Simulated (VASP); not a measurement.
# CdBr2 (R-3m) in VASP: single point with r2SCAN

Aim: the single point of CdBr2 with r2SCAN.

Program: VASP 6.6.1. These are calculated values, not measurements. Logs are shortened: lines on timing, memory, paths and dates and some standing lists are left out, and cuts for length are marked.

### Step 1. The cell of the first run

The structure is trigonal, space group R-3m (No. 166). The conventional cell has a = 3.950 Å, b = 3.950 Å, c = 18.670 Å, α = 90.00°, β = 90.00°, γ = 120.00°. Cd (site symmetry -3m) has 6 Br at 2.76 Å within 3.6 Å. Br (site symmetry 3m) has 3 Cd at 2.76 Å within 3.6 Å.

### Step 2. Single point, r2SCAN

POSCAR reads:

```
CdBr2
1.0
    1.9749999253      1.1402667385      6.2233300000
   -1.9749999253      1.1402667385      6.2233300000
    0.0000000000     -2.2805334771      6.2233300000
Cd Br
1 2
Direct
    0.0000000000      0.0000000000      0.0000000000
    0.2500000000      0.2500000000      0.2500000000
    0.7500000000      0.7500000000      0.7500000000
```

INCAR.step1 reads:

```
SYSTEM = CdBr2
PREC     = Accurate       ! precision mode
ENCUT    = 520            ! plane-wave cutoff, eV
ISMEAR   = 0              ! smearing method
SIGMA    = 0.05           ! smearing width, eV
LREAL    = .False.        ! projectors in reciprocal space
LASPH    = .True.         ! aspherical terms in the spheres
NELM     = 100            ! most SCF steps
NBANDS   = 20             ! bands
GGA      = PE             ! functional
ALGO     = Normal         ! electronic algorithm
EDIFF    = 1E-4           ! SCF threshold, eV
LWAVE    = .True.         ! write WAVECAR
LCHARG   = .False.        ! write CHGCAR
```

INCAR.step2 reads:

```
SYSTEM = CdBr2
PREC     = Accurate       ! precision mode
ENCUT    = 520            ! plane-wave cutoff, eV
EDIFF    = 1E-6           ! SCF threshold, eV
ISMEAR   = 0              ! smearing method
SIGMA    = 0.05           ! smearing width, eV
LREAL    = .False.        ! projectors in reciprocal space
LASPH    = .True.         ! aspherical terms in the spheres
NELM     = 100            ! most SCF steps
ALGO     = Normal         ! electronic algorithm
ISIF     = 2              ! what is computed and relaxed
LWAVE    = .False.        ! write WAVECAR
LCHARG   = .False.        ! write CHGCAR
METAGGA  = R2SCAN         ! meta-GGA
LMIXTAU  = .True.       
NBANDS   = 20             ! bands
ISTART   = 1
```

KPOINTS reads:

```
Automatic mesh
0
Gamma
  6 6 6
  0 0 0
```

Potentials or basis: VASP PAW PBE potentials, release 64 (Cd, Br).

Started as:

```sh
$ cat potpaw_PBE.64/Cd/POTCAR potpaw_PBE.64/Br/POTCAR > POTCAR
$ cp INCAR.step1 INCAR
$ mpirun -np 1 vasp_std > vasp.out
$ cp INCAR.step2 INCAR
$ mpirun -np 1 vasp_std > vasp.out
```

OUTCAR:

```text
SYSTEM = CdBr2
   PREC = Accurate
   ENCUT = 520
   EDIFF = 1E-6
   ISMEAR = 0
   LREAL = .False.
   LASPH = .True.
   NELM = 100
   ISIF = 2
   METAGGA = R2SCAN
   ISTART = 1

 ion  position               nearest neighbor table
   1  0.000  0.000  0.000-   3 2.76   3 2.76   2 2.76   2 2.76   3 2.76   2 2.76
   2  0.250  0.250  0.250-   1 2.76   1 2.76   1 2.76
   3  0.750  0.750  0.750-   1 2.76   1 2.76   1 2.76

  LATTYP: Found a trigonal (rhomboedric) cell.
 ALAT       =     6.6280215169
 COS(alpha) =     0.8224190629

  Lattice vectors:

 A1 = (   1.9749999253,   1.1402667385,   6.2233300000)
 A2 = (  -1.9749999253,   1.1402667385,   6.2233300000)
 A3 = (   0.0000000000,  -2.2805334771,   6.2233300000)

Analysis of symmetry for initial positions (statically):
=====================================================================
 Subroutine PRICEL returns:
 Original cell was already a primitive cell.

 Routine SETGRP: Setting up the symmetry group for a
 trigonal (rhombohedral) supercell.

 Subroutine GETGRP returns: Found 12 space group operations
 (whereof 12 operations were pure point group operations)
 out of a pool of 12 trial point group operations.

The static configuration has the point symmetry D_3d.

Analysis of symmetry for dynamics (positions and initial velocities):
=====================================================================
 Subroutine PRICEL returns:
 Original cell was already a primitive cell.

 Routine SETGRP: Setting up the symmetry group for a
 trigonal (rhombohedral) supercell.

 Subroutine GETGRP returns: Found 12 space group operations
 (whereof 12 operations were pure point group operations)
 out of a pool of 12 trial point group operations.

The dynamic configuration has the point symmetry D_3d.

 Subroutine INISYM returns: Found 12 space group operations
 (whereof 12 operations are pure point group operations),
 and found     1 'primitive' translations

----------------------------------------------------------------------------------------

                                     Primitive cell

  volume of cell :      84.0906

  direct lattice vectors                    reciprocal lattice vectors
     1.974999925  1.140266739  6.223330000     0.253164567  0.146164631  0.053561893
    -1.974999925  1.140266739  6.223330000    -0.253164567  0.146164631  0.053561893
     0.000000000 -2.280533477  6.223330000     0.000000000 -0.292329261  0.053561893

  length of vectors
     6.628021517  6.628021517  6.628021517     0.297195682  0.297195682  0.297195682

  position of ions in fractional coordinates (direct lattice)
     0.000000000  0.000000000  0.000000000
     0.250000000  0.250000000  0.250000000
     0.750000000  0.750000000  0.750000000

  ion indices of the primitive-cell ions
   primitive index   ion index
                 1           1
                 2           2
                 3           3

----------------------------------------------------------------------------------------

 KPOINTS: Automatic mesh

Automatic generation of k-mesh.
 Grid dimensions read from file:
 generate k-points for:    6    6    6

 Generating k-lattice:

  Cartesian coordinates                     Fractional coordinates (reciprocal lattice)
     0.042194094  0.024360772  0.008926982     0.166666667  0.000000000 -0.000000000
    -0.042194094  0.024360772  0.008926982     0.000000000  0.166666667 -0.000000000
     0.000000000 -0.048721544  0.008926982     0.000000000  0.000000000  0.166666667

  Length of vectors
     0.049532614  0.049532614  0.049532614

  Shift w.r.t. Gamma in fractional coordinates (k-lattice)
     0.000000000  0.000000000  0.000000000

 Subroutine IBZKPT returns following result:
 ===========================================

 Found     32 irreducible k-points:

 Following reciprocal coordinates:
            Coordinates               Weight
  0.000000  0.000000  0.000000      1.000000
  0.166667 -0.000000 -0.000000      6.000000
  0.333333 -0.000000  0.000000      6.000000
  0.500000  0.000000  0.000000      3.000000
  0.166667  0.166667  0.000000      6.000000
  0.333333  0.166667  0.000000     12.000000
[... 16 lines left out ...]
  0.500000  0.500000  0.166667      6.000000
 -0.333333  0.500000  0.166667     12.000000
 [... further k-points ...]
   k-points           NKPTS =     32   k-points in BZ     NKDIM =     32   number of bands    NBANDS=     20
   number of dos      NEDOS =    301   number of ions     NIONS =      3
   total plane-waves  NPLWV = 125000
   dimension x,y,z NGX =    50 NGY =   50 NGZ =   50
   dimension x,y,z NGXF=   100 NGYF=  100 NGZF=  100
   ions per type =               1   2
   NGX,Y,Z   is equivalent  to a cutoff of  12.54, 12.54, 12.54 a.u.
   NGXF,Y,Z  is equivalent  to a cutoff of  25.08, 25.08, 25.08 a.u.
 SYSTEM =  CdBr2
   PREC   = accura    normal or accurate (medium, high low for compatibility)
   ISTART =      1    job   : 0-new  1-cont  2-samecut
   ICHARG =      0    charge: 1-file 2-atom 10-const
   ISPIN  =      1    spin polarized calculation?
   LNONCOLLINEAR =      F non collinear calculations
   LSORBIT =      F    spin-orbit coupling
   LASPH  =      T    aspherical Exc in radial PAW
   ENCUT  =  520.0 eV  38.22 Ry    6.18 a.u.  12.32 12.32 12.32*2*pi/ulx,y,z
   NELM   =    100;   NELMIN=  2; NELMDL=  0     # of ELM steps
   EDIFF  = 0.1E-05   stopping-criterion for ELM
   LREAL  =      F    real-space projection
   EDIFFG = 0.1E-04   stopping-criterion for IOM
   NSW    =      0    number of steps for IOM
   IBRION =     -1    ionic relax: 0-MD 1-quasi-New 2-CG
   NFREE  =      0    steps in history (QN), initial steepest desc. (CG)
   ISIF   =      2    stress and relaxation
   ISYM   =      2    0-nonsym 1-usesym 2-fastsym
   POTIM  = 0.5000    time-step for ionic-motion
   TEBEG  =    0.0;   TEEND  =   0.0 temperature during run
   PSTRESS=    0.0 pullay stress
   NELECT =      26.0000    total number of electrons
   NUPDOWN=      -1.0000    fix difference up-down
   EMIN   =  10.00;   EMAX   =-10.00  energy-range for DOS
   EFERMI =   0.00;   METHOD = LEGACY
   ISMEAR =     0;   SIGMA  =   0.05  broadening in eV -4-tet -1-fermi 0-gaus
   EFERMI_NEDOS =   21; number of points for ismear=-14 and -15
   IALGO  =     38    algorithm
   IMIX   =      4    mixing-type and parameters
     AMIX     =   0.40;   BMIX     =  1.00
     AMIX_MAG =   1.60;   BMIX_MAG =  1.00
  volume/ion in A,a.u.               =      28.03       189.16
  Fermi-wavevector in a.u.,A,eV,Ry     =   1.107006  2.091938 16.673434  1.225463
  Thomas-Fermi vector in A             =   2.243515
   LORBIT       =      0    0 simple, 1 ext, 2 COOP (PROOUT), +10 PAW based schemes
   METAGGA = R2SCAN    functional components
   LHFCALC =     F    Hartree Fock is set to
   AEXX    =    0.0000 exact exchange contribution
   IVDW    =     0    specifies the selected vdW correction
   LEPSILON=     F    determine dielectric tensor
   LRPA    =     F    only Hartree local field effects (RPA)
 non-spin polarized calculation
 Gauss-broadening in eV      SIGMA  =   0.05
  energy-cutoff  :      520.00
  volume of cell :       84.09
 maximum number of plane-waves:      2303
 NGX is ok and might be reduce to    50
   NGX = 25   NGY = 25   NGZ = 25

 number of electron      26.0000001 magnetization

 Free energy of the ion-electron system (eV)
  ---------------------------------------------------
  ext. energy  EPLUGINS =         0.00000000
  ---------------------------------------------------
  free energy    TOTEN  =       -49.74884336 eV

  energy without entropy =      -49.74884336  energy(sigma->0) =      -49.74884336

 E-fermi :  -0.0602     XC(G=0):  -9.3312

 val. band max:       -0.3068354458   @ k =  -0.1667   0.1667   0.0000
 cond. band min:       3.1955486396   @ k =   0.0000   0.0000   0.0000
 fundamental gap:      3.5023840854
 Fermi energy:        -0.0601731548

 k-point     1 :       0.0000    0.0000    0.0000
  band No.  band energies     occupation
      1     -14.7505      2.00000
      2     -14.0705      2.00000
      3      -7.5690      2.00000
      4      -7.5690      2.00000
      5      -7.4170      2.00000
      6      -7.2314      2.00000
[... 12 lines left out ...]
     19      11.0852      0.00000
     20      11.0852      0.00000

 k-point     2 :       0.1667   -0.0000   -0.0000
  band No.  band energies     occupation
      1     -14.6260      2.00000
      2     -14.0646      2.00000
      3      -7.5329      2.00000
      4      -7.5038      2.00000
      5      -7.3570      2.00000
      6      -7.2494      2.00000
[... 12 lines left out ...]
     19      10.9818      0.00000
     20      11.4674      0.00000

 k-point     3 :       0.3333   -0.0000    0.0000
  band No.  band energies     occupation
      1     -14.3500      2.00000
      2     -14.0605      2.00000
      3      -7.4970      2.00000
      4      -7.4232      2.00000
      5      -7.2771      2.00000
      6      -7.1958      2.00000
[... 12 lines left out ...]
     19       9.8601      0.00000
     20      11.1163      0.00000

 k-point     4 :       0.5000    0.0000    0.0000
  band No.  band energies     occupation
      1     -14.1739      2.00000
      2     -14.0850      2.00000
      3      -7.4978      2.00000
      4      -7.4271      2.00000
      5      -7.2737      2.00000
      6      -7.1331      2.00000
[... 12 lines left out ...]
     19      10.4351      0.00000
     20      11.3442      0.00000

 k-point     5 :       0.1667    0.1667    0.0000
  band No.  band energies     occupation
      1     -14.6156      2.00000
      2     -14.0773      2.00000
      3      -7.5325      2.00000
      4      -7.4988      2.00000
      5      -7.3588      2.00000
      6      -7.2491      2.00000
[... 12 lines left out ...]
     19      10.9125      0.00000
     20      11.3751      0.00000

 k-point     6 :       0.3333    0.1667    0.0000
  band No.  band energies     occupation
      1     -14.4093      2.00000
      2     -14.0758      2.00000
      3      -7.4972      2.00000
      4      -7.4007      2.00000
      5      -7.2920      2.00000
      6      -7.2559      2.00000
[... 12 lines left out ...]
     19      10.3055      0.00000
     20      10.8544      0.00000

 k-point     7 :       0.5000    0.1667    0.0000
  band No.  band energies     occupation
      1     -14.1819      2.00000
      2     -14.0779      2.00000
      3      -7.4573      2.00000
      4      -7.3691      2.00000
      5      -7.2680      2.00000
      6      -7.1888      2.00000
[... 12 lines left out ...]
     19      10.2607      0.00000
     20      11.2354      0.00000
[... 277 lines left out ...]
 k-point    20 :       0.5000    0.3333    0.1667
  band No.  band energies     occupation
      1     -14.3512      2.00000
      2     -14.1384      2.00000
      3      -7.4922      2.00000
      4      -7.4168      2.00000
      5      -7.2863      2.00000
      6      -7.2624      2.00000
[... 12 lines left out ...]
     19       9.8354      0.00000
     20      11.2579      0.00000

 k-point    21 :      -0.3333    0.3333    0.1667
  band No.  band energies     occupation
      1     -14.1537      2.00000
      2     -14.1054      2.00000
      3      -7.4523      2.00000
      4      -7.3712      2.00000
      5      -7.2629      2.00000
      6      -7.1930      2.00000
[... 12 lines left out ...]
     19      10.4593      0.00000
     20      11.6022      0.00000

 k-point    22 :      -0.1667    0.3333    0.1667
  band No.  band energies     occupation
      1     -14.1921      2.00000
      2     -14.0677      2.00000
      3      -7.4607      2.00000
      4      -7.3669      2.00000
      5      -7.2454      2.00000
      6      -7.1863      2.00000
[... 12 lines left out ...]
     19      10.3687      0.00000
     20      11.3205      0.00000

 k-point    23 :       0.5000    0.5000    0.1667
  band No.  band energies     occupation
      1     -14.2646      2.00000
      2     -14.1496      2.00000
      3      -7.4929      2.00000
      4      -7.4202      2.00000
      5      -7.2613      2.00000
      6      -7.2157      2.00000
[... 12 lines left out ...]
     19      10.1651      0.00000
     20      11.5170      0.00000

 k-point    24 :      -0.3333    0.5000    0.1667
  band No.  band energies     occupation
      1     -14.1396      2.00000
      2     -14.1192      2.00000
      3      -7.4518      2.00000
      4      -7.3711      2.00000
      5      -7.2471      2.00000
      6      -7.1957      2.00000
[... 12 lines left out ...]
     19      10.6258      0.00000
     20      12.0021      0.00000

 [... further k-points ...]
[... 5 lines left out ...]
  --------------------------------------------------------------------------------------
  -------------------------------------------------------------------------------------
  Total        1.2434142      1.2434142      1.1515845      0.0000000     -0.0000000      0.0000000
  in kB       23.6907493     23.6907493     21.9411181      0.0000000     -0.0000000      0.0000000
  external PRESSURE =      23.1075389 kB  Pullay stress =       0.0000000 kB

 VOLUME and BASIS-vectors are now :
 -----------------------------------------------------------------------------
  energy-cutoff  :      520.00
  volume of cell :       84.09
      direct lattice vectors                 reciprocal lattice vectors
     1.974999925  1.140266739  6.223330000     0.253164567  0.146164631  0.053561893
    -1.974999925  1.140266739  6.223330000    -0.253164567  0.146164631  0.053561893
     0.000000000 -2.280533477  6.223330000     0.000000000 -0.292329261  0.053561893

 POSITION                                       TOTAL-FORCE (eV/Angst)
 -----------------------------------------------------------------------------------
      0.00000      0.00000      0.00000        -0.000000     -0.000000      0.000000
      0.00000     -0.00000      4.66750         0.000000      0.000000     -0.165357
      0.00000     -0.00000     14.00249         0.000000     -0.000000      0.165357
 -----------------------------------------------------------------------------------
    total drift:                               -0.000000     -0.000000     -0.000000

  FREE ENERGIE OF THE ION-ELECTRON SYSTEM (eV)
  ---------------------------------------------------
  free  energy   TOTEN  =       -49.7488433598 eV

  energy  without entropy=      -49.7488433598  energy(sigma->0) =      -49.74884336
```

Wall time 13 min (1 thread of Intel Xeon 8259CL, shared host); peak memory 0.41 GiB.

Results:

| Property | Result |
| --- | --- |
| Free energy | -49.7488 eV |
| Pressure | 2.3 GPa |
| Largest force | 0.165 eV/Å |
| Band gap on the k mesh | 3.50 eV (least direct gap 3.70 eV) |

Forces in eV/Å, atoms in the order of the input:
```
Cd   0.000  0.000  0.000
Br   0.000  0.000 -0.165
Br   0.000  0.000  0.165
```

Caveat: the PAW data sets were made with another functional, which shifts forces and pressure a little.
